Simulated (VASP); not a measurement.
A run of VASP 6.6.1 is set up as follows.

The input INCAR:

```
SYSTEM = Sc2CO
ADDGRID = .False. ; ALGO = Normal
EDIFF = 1E-8 ; ENCUT = 900
GGA = CA ; ISIF = 2
ISMEAR = 0 ; LASPH = .True.
LCHARG = .False. ; LREAL = .False.
LWAVE = .False. ; NBANDS = 24
NELM = 100 ; PREC = Accurate
SIGMA = 0.02
```

File KPOINTS:

```
k-points
0
Gamma
  7 7 7
  0 0 0
```

Contents of POSCAR:

```
Sc2CO
1.0
    1.6213891627      0.9361094695      5.2900639587
   -1.6213891627      0.9361094695      5.2900639587
    0.0000000000     -1.8722189391      5.2900639587
Sc O C
2 1 1
Direct
    0.7535859600      0.7535859600      0.7535859600
    0.2464140400      0.2464140400      0.2464140400
    0.0000000000      0.0000000000      0.0000000000
    0.5000000000      0.5000000000      0.5000000000
```

Potentials or basis: VASP PAW LDA potentials, release 64 (Sc_sv, O, C).

Command:

```bash
$ cat potpaw_LDA.64/Sc_sv/POTCAR potpaw_LDA.64/O/POTCAR potpaw_LDA.64/C/POTCAR > POTCAR
$ mpirun -np 1 vasp_std > vasp.out
```

Predict the largest force.

0.172 eV/Å.

Estimate the band gap on the k mesh.

none (metal or under the smearing width).

Stress tensor (GPa, compression positive):
```
-9.23  0.00  0.00
 0.00 -9.23  0.00
 0.00  0.00 -8.60
```

The LDA single point behind this (4 atoms in its input) took 3.9 min (wall time) on one MPI rank of AMD EPYC 9R45 (Zen 5). The host was shared, so the time is rough.
